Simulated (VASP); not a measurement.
SrFe2As2, 5 atoms in the cell. It takes space group I4/mmm (No. 139, tetragonal). The conventional cell has a = 3.924 Å, b = 3.924 Å, c = 12.364 Å, α = 90.00°, β = 90.00°, γ = 90.00°. Around Sr (site symmetry 4/mmm) lie 8 As at 3.27 Å and 8 Fe at 3.66 Å. Around As (site symmetry 4mm) lie 4 Fe at 2.39 Å. Around Fe (site symmetry -4m2) lie 4 As at 2.39 Å. 

- Program: VASP 6.6.1
- Task: single point
- Functional: PBE
- Potentials or basis: VASP PAW PBE potentials, release 64 (Sr_sv, As, Fe)
- Cutoff: 520 eV
- k mesh: 10 × 10 × 10
- Occupations: gaussian, width 0.011 eV
- Spin: collinear spin, ferromagnetic start
- Starting moments: [0.0, 0.0, 0.0, 3.0, 3.0] μB
- Further INCAR settings: ALGO = Normal; EDIFF = 1e-06

Potentials or basis: VASP PAW PBE potentials, release 64 (Sr_sv, As, Fe).

The run is started by

```console
$ cat potpaw_PBE.64/Sr_sv/POTCAR potpaw_PBE.64/As/POTCAR potpaw_PBE.64/Fe/POTCAR > POTCAR
$ mpirun -np 1 vasp_std > vasp.out
```

Hardware: 1 thread of Intel(R) Xeon(R) 6975P-C (Granite Rapids), with other jobs on the host.

**Question.** Estimate the wall time of this run.

**Answer.** Wall time 22 min on 1 thread of Intel(R) Xeon(R) 6975P-C (Granite Rapids), on a shared host, peak memory 0.76 GiB. Counts: scf iterations 33, k points 102.
